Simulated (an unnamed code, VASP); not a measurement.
# Hf33O64 (start site: Hf_i (6-fold void)) in two plane-wave programs, part 2 of 2

One calculation is typed for both programs; each brings its own data sets. How far apart do they land? Of the first pair: The structure shown is the start of the unnamed-code relaxation below; VASP solves that cell, so the two are compared at the walk's first step.

VASP 6.6.1 and the unnamed code.

So far. Step 3 (VASP: single point, r2SCAN, start cell, pair 1): The run ends at a pressure of -3.61 GPa, with forces up to 26 eV/Å.

## (6) VASP: single point, r2SCAN, relaxed atoms in a fixed cell, pair 2

Level of this step: r2SCAN; plane waves and PAW (Hf_pv, O) (VASP).

The same cell, functional and mesh now go to VASP, with its own data sets.

INCAR reads:

```
SYSTEM = Hf33O64
PREC = Accurate
ENCUT = 580
EDIFF = 1E-06
NELM = 120
ISMEAR = 0
SIGMA = 0.01
LREAL = Auto
ALGO = Normal
METAGGA = R2SCAN
LASPH = .TRUE.
NELECT = 710
NBANDS = 422
LORBIT = 11
LWAVE = .FALSE.
LCHARG = .FALSE.
ISIF = 2
GGA_COMPAT = .FALSE.
EFERMI = MIDGAP
LMIXTAU = .TRUE.
```

POSCAR reads:

```
Hf33O64
1.0
   10.2294504800      0.0000000000      0.0087819200
    0.0000000000     10.3626286800      0.0000000000
   -1.7504376000      0.0000000000     10.4476751400
Hf O
33 64
Direct
    0.1263800000      0.2291200000      0.3677200000
    0.3589100000      0.4875500000      0.4052600000
    0.3402500000      0.2729900000      0.1881000000
    0.1326900000      0.0178300000      0.1094700000
    0.1286000000      0.2309100000      0.8558700000
    0.3561300000      0.4984600000      0.8932000000
    0.3627300000      0.2709700000      0.6465300000
[... 4 atom lines left out ...]
    0.1345900000      0.5245500000      0.1054500000
[... 1 atom line left out ...]
    0.3576700000      0.9612300000      0.8961600000
[... 2 atom lines left out ...]
    0.6424300000      0.2312100000      0.3516600000
[... 1 atom line left out ...]
    0.8623800000      0.2699500000      0.1427200000
    0.6449300000      0.0136000000      0.1038200000
    0.6674400000      0.2297200000      0.8374200000
[... 6 atom lines left out ...]
    0.6380000000      0.5195000000      0.1025200000
[... 4 atom lines left out ...]
    0.4348700000      0.2289400000      0.9707200000
[... 1 atom line left out ...]
    0.2703900000      0.1252000000      0.2783900000
    0.2848600000      0.1243700000      0.0312500000
    0.2117400000      0.3877800000      0.2518900000
    0.0383200000      0.1699200000      0.1746500000
    0.4665900000      0.4017700000      0.0708700000
    0.4659100000      0.3387700000      0.3338100000
[... 1 atom line left out ...]
    0.2359800000      0.3602400000      0.9925600000
    0.3026300000      0.1416600000      0.7989900000
[... 1 atom line left out ...]
    0.2311900000      0.3861700000      0.7439200000
[... 1 atom line left out ...]
    0.4654000000      0.4171300000      0.5813400000
    0.4784300000      0.3377400000      0.8288600000
    0.0415700000      0.0785200000      0.9231300000
[... 2 atom lines left out ...]
    0.2757800000      0.6257500000      0.0110700000
[... 2 atom lines left out ...]
    0.4695200000      0.9116700000      0.0737100000
[... 2 atom lines left out ...]
    0.2233900000      0.8669400000      0.9907900000
    0.2739900000      0.6310900000      0.7594000000
[... 1 atom line left out ...]
    0.2238200000      0.8859100000      0.7404900000
[... 2 atom lines left out ...]
    0.4666900000      0.8327500000      0.8250500000
[... 2 atom lines left out ...]
    0.7708000000      0.1181200000      0.2541900000
    0.7811600000      0.1269400000      0.0039700000
    0.7218300000      0.3773200000      0.2343900000
    0.5284200000      0.1718700000      0.1567100000
[... 2 atom lines left out ...]
    0.5339300000      0.0864300000      0.4168800000
    0.7252200000      0.3679100000      0.9840400000
    0.7900900000      0.1167300000      0.7516000000
[... 1 atom line left out ...]
    0.7304500000      0.3769000000      0.7319500000
    0.5415000000      0.1668800000      0.6725600000
[... 2 atom lines left out ...]
    0.5421900000      0.0860000000      0.9202500000
[... 3 atom lines left out ...]
    0.7221700000      0.8751100000      0.2373900000
    0.5309500000      0.6587300000      0.1734200000
[... 3 atom lines left out ...]
    0.7244100000      0.8706800000      0.9883400000
[... 6 atom lines left out ...]
    0.5333100000      0.5848200000      0.9221400000
```

KPOINTS reads:

```
Automatic mesh
0
Gamma
1 1 1
0 0 0
```

PAW data sets: Hf_pv and O (PBE family, release 64).

The run is started by

```
export OMP_NUM_THREADS=4
mpirun -np 1 vasp_gam
```

Output:

```text
[banner, memory and clock lines left out]
running    1 mpi-ranks, on    1 nodes
[...]
Offloading initialized ...    1 GPUs detected
[...]
[... a notice as in an earlier step ...]

 LDA part: xc-table for (None), standard interpolation
 POSCAR, INCAR and KPOINTS ok, starting setup
[...]
entering main loop
       N       E                     dE             d eps       ncg     rms          rms(c)
DAV:   1     0.707730002379E+04    0.70773E+04   -0.49633E+05   844   0.201E+03
DAV:   2    -0.175061179740E+04   -0.88279E+04   -0.84780E+04  1130   0.553E+02
DAV:   3    -0.262005232733E+04   -0.86944E+03   -0.86270E+03   960   0.153E+02
DAV:   4    -0.264247886430E+04   -0.22427E+02   -0.22351E+02   976   0.256E+01
DAV:   5    -0.264295490460E+04   -0.47604E+00   -0.47505E+00   976   0.365E+00BRMIX: very serious problems
 the old and the new charge density differ
 old charge density:   714.00000 new  710.00000
    0.335E+02
DAV:   6    -0.225837725921E+04    0.38458E+03   -0.55925E+02   944   0.386E+01    0.244E+02
DAV:   7    -0.227055149908E+04   -0.12174E+02   -0.12259E+02  1064   0.168E+01    0.876E+01
DAV:   8    -0.226912726404E+04    0.14242E+01   -0.57710E+01   920   0.111E+01    0.328E+01
DAV:   9    -0.226755452596E+04    0.15727E+01   -0.16235E+01   968   0.609E+00    0.110E+01
[...]
DAV:  17    -0.226740723694E+04    0.17426E-04   -0.33341E-05   944   0.108E-02    0.310E-02
DAV:  18    -0.226740723505E+04    0.18858E-05   -0.51696E-06   840   0.395E-03    0.790E-03
DAV:  19    -0.226740723512E+04   -0.67350E-07   -0.53829E-07   520   0.160E-03
   1 F= -.22674072E+04 E0= -.22674072E+04  d E =0.000000E+00
```

From OUTCAR (step 6):

```text
  FREE ENERGIE OF THE ION-ELECTRON SYSTEM (eV)
  ---------------------------------------------------
  free  energy   TOTEN  =     -2267.4072351201 eV

  energy  without entropy=    -2267.4072351201  energy(sigma->0) =    -2267.40723512
```

The run ends at a pressure of -5.06 GPa, with forces up to 0.17 eV/Å.

## (7) Side by side

The two programs side by side:

| quantity | unnamed code | VASP | difference |
| --- | --- | --- | --- |
| gap on the k mesh (eV) | 3.623 | 3.566 | +0.057 |

A gap on the mesh is an upper bound, since the band edges may lie between its points; neither run holds spin-orbit coupling, which can move the band edges of a compound of Hf. The cell carries a charge of +4 e against a uniform background, so its pressure also hangs on how the neutralising background is counted, and in a defect's cell a gap may be the spacing between its levels.

## (8) Results

| Property | Result |
| --- | --- |
| r.m.s. force difference (single point, r2SCAN, start cell, pair 1) | 2.9 % of the r.m.s. force |
| difference in gap on the k mesh (single point, r2SCAN, relaxed atoms in a fixed cell, pair 2) | 0.057 eV |

**Reading.** The r.m.s. force difference is 2.9 % of the r.m.s. force (single point, r2SCAN, start cell, pair 1), at about the 3 % picked in this series as the mark of a large difference. The data sets hold unlike numbers of valence electrons (1238 in the unnamed code and 710 in VASP), so part of the differences may come from the potentials. Such differences can come from data sets, numerical settings and the points named under the comparisons, not from the functional's error against experiment.

[Lines on the potential files, build, host, timing and source positions are cut from VASP's logs without a mark.]

[Logs are printed without paths, hosts, clocks, repeated set-up lines and the standing remarks that a program may print on its own settings, such as how far it seeks lower states.]

[Hosts, paths, dates, database ids (printed as entryN), source tags and the programs' standing remarks are cut or masked in the printed files.]

[VASP runs that did not converge can be left out without a line of their own.]
